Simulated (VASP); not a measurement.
# PbSe: molecular dynamics with a thermostat

PbSe, Fm-3m (no. 225), 8 atoms in the cell. PBE, molecular dynamics; PAW potentials Pb, Se (PBE set).

Ensemble: NVT; Temperature set (K): 600.

## Input

INCAR:
```
ALGO = Normal ; ANDERSEN_PROB = 0.05
EDIFF = 1E-5 ; ENCUT = 210
GGA = PE ; IBRION = 0
ISIF = 2 ; ISMEAR = 0
ISYM = 0 ; KPAR = 2
LASPH = True ; LCHARG = False
LREAL = Auto ; LWAVE = False
MDALGO = 1 ; NELM = 60
NELMIN = 4 ; NSW = 80
POTIM = 3.0 ; PREC = Normal
RANDOM_SEED = 884250 0 0 ; SIGMA = 0.05
TEBEG = 600 ; TEEND = 600
```

KPOINTS:
```
k-points
0
Monkhorst-Pack
  2 2 2
```

POSCAR:
```
PbSe
1.0
    6.1213000000      0.0000000000      0.0000000000
    0.0000000000      6.1213000000      0.0000000000
    0.0000000000      0.0000000000      6.1213000000
Pb Se
4 4
Direct
    0.0000000000      0.0000000000      0.0000000000
    0.0000000000      0.5000000000      0.5000000000
    0.5000000000      0.0000000000      0.5000000000
    0.5000000000      0.5000000000      0.0000000000
    0.5000000000      0.0000000000      0.0000000000
    0.5000000000      0.5000000000      0.5000000000
    0.0000000000      0.0000000000      0.5000000000
    0.0000000000      0.5000000000      0.0000000000
```

Commands:
```
cat potpaw_PBE.64/Pb/POTCAR potpaw_PBE.64/Se/POTCAR > POTCAR
mpirun -np 2 vasp_std > vasp.out
```

## Result

- Mean temperature (K): 485
- Rise of the mean potential energy above the start (meV/atom): 49.6
- Electronic steps per ionic step after the first: 4.2

Course of the run:

| Time (fs) | Temperature (K) | Potential energy less the first (meV/atom) |
|---|---|---|
| 3 | 600 | 0.0 |
| 21 | 621 | 8.0 |
| 39 | 402 | 19.5 |
| 57 | 313 | 28.3 |
| 75 | 551 | 32.2 |
| 93 | 450 | 44.6 |
| 111 | 360 | 62.0 |
| 132 | 424 | 84.4 |
| 150 | 435 | 81.6 |
| 168 | 602 | 74.3 |
| 186 | 588 | 74.3 |
| 204 | 516 | 64.6 |
| 222 | 662 | 51.4 |
| 240 | 538 | 43.2 |

REPORT:
```
MDALGO =   1
         ANDERSEN_PROB =  0.05000000
               SCALING =       0
                 CNEXP =     9.000   14.000
           RANDOM_SEED =            884250                0                0

   original number of atomic DOF:         21
   number of independent constraints:      0
   number of active DOF:                  21

========================================
         MD step No.       1
========================================

  Atomic velocities initialized by STEP_tb

  >Energies
                    E_tot             E_pot             E_kin               EPS                ES
   e_b>   -0.34619024E+02   -0.35161920E+02    0.54289526E+00    0.00000000E+00    0.00000000E+00

  >Temperature
               T_sim     T_inst
   tmprt>    600.000    600.000

  >Thermostat, num. of collisions:                0

           RANDOM_SEED =            884250              102                0

[... steps left out ...]

========================================
         MD step No.      80
========================================

  >Energies
                    E_tot             E_pot             E_kin               EPS                ES
   e_b>   -0.34328953E+02   -0.34815941E+02    0.48698856E+00    0.00000000E+00    0.00000000E+00

  >Temperature
               T_sim     T_inst
   tmprt>    600.000    538.213

  >Thermostat, num. of collisions:                0

           RANDOM_SEED =            884250             5000                0
```

OSZICAR:
```
N       E                     dE             d eps       ncg     rms          rms(c)
DAV:   1     0.131928713867E+03    0.13193E+03   -0.87865E+03   200   0.611E+02
DAV:   2    -0.239487712834E+02   -0.15588E+03   -0.15458E+03   260   0.149E+02
DAV:   3    -0.356692506258E+02   -0.11720E+02   -0.11691E+02   214   0.476E+01
DAV:   4    -0.359786474975E+02   -0.30940E+00   -0.30910E+00   304   0.757E+00
DAV:   5    -0.359803966297E+02   -0.17491E-02   -0.17487E-02   246   0.693E-01    0.144E+01
DAV:   6    -0.351575470210E+02    0.82285E+00   -0.23775E+00   248   0.519E+00    0.843E+00
DAV:   7    -0.351661350462E+02   -0.85880E-02   -0.78913E-01   244   0.306E+00    0.356E+00
DAV:   8    -0.351609043244E+02    0.52307E-02   -0.88817E-02   296   0.114E+00    0.100E+00
DAV:   9    -0.351618041156E+02   -0.89979E-03   -0.28234E-03   238   0.271E-01    0.328E-01
DAV:  10    -0.351618734538E+02   -0.69338E-04   -0.57818E-04   272   0.110E-01    0.413E-02
DAV:  11    -0.351619221410E+02   -0.48687E-04   -0.20469E-04   240   0.598E-02    0.820E-02
DAV:  12    -0.351619195579E+02    0.25831E-05   -0.13711E-05   172   0.165E-02
[... left out ...]
     77 T=   347. E= -.34467517E+02 F= -.34781839E+02 E0= -.34781839E+02  EK= 0.31432E+00 SP= 0.00E+00 SK= 0.00E+00
     79 T=   304. E= -.34527791E+02 F= -.34803050E+02 E0= -.34803050E+02  EK= 0.27526E+00 SP= 0.00E+00 SK= 0.00E+00
[... last step whole ...]
       N       E                     dE             d eps       ncg     rms          rms(c)
DAV:   1    -0.348149362494E+02   -0.11886E-01   -0.10814E-01   201   0.174E+00    0.201E-01
DAV:   2    -0.348159494413E+02   -0.10132E-02   -0.11478E-02   272   0.457E-01    0.103E-01
DAV:   3    -0.348159486563E+02    0.78496E-06   -0.17796E-04   296   0.626E-02    0.682E-02
DAV:   4    -0.348159414206E+02    0.72358E-05   -0.38958E-05   240   0.351E-02
     80 T=   538. E= -.34328953E+02 F= -.34815941E+02 E0= -.34815941E+02  EK= 0.48699E+00 SP= 0.00E+00 SK= 0.00E+00
```

Limits: 240 fs of 8 atoms are too short for converged averages.

VASP 6.6.1 took 296 s on 2 cores (Intel Xeon Platinum 8488C (Sapphire Rapids)), a shared host.
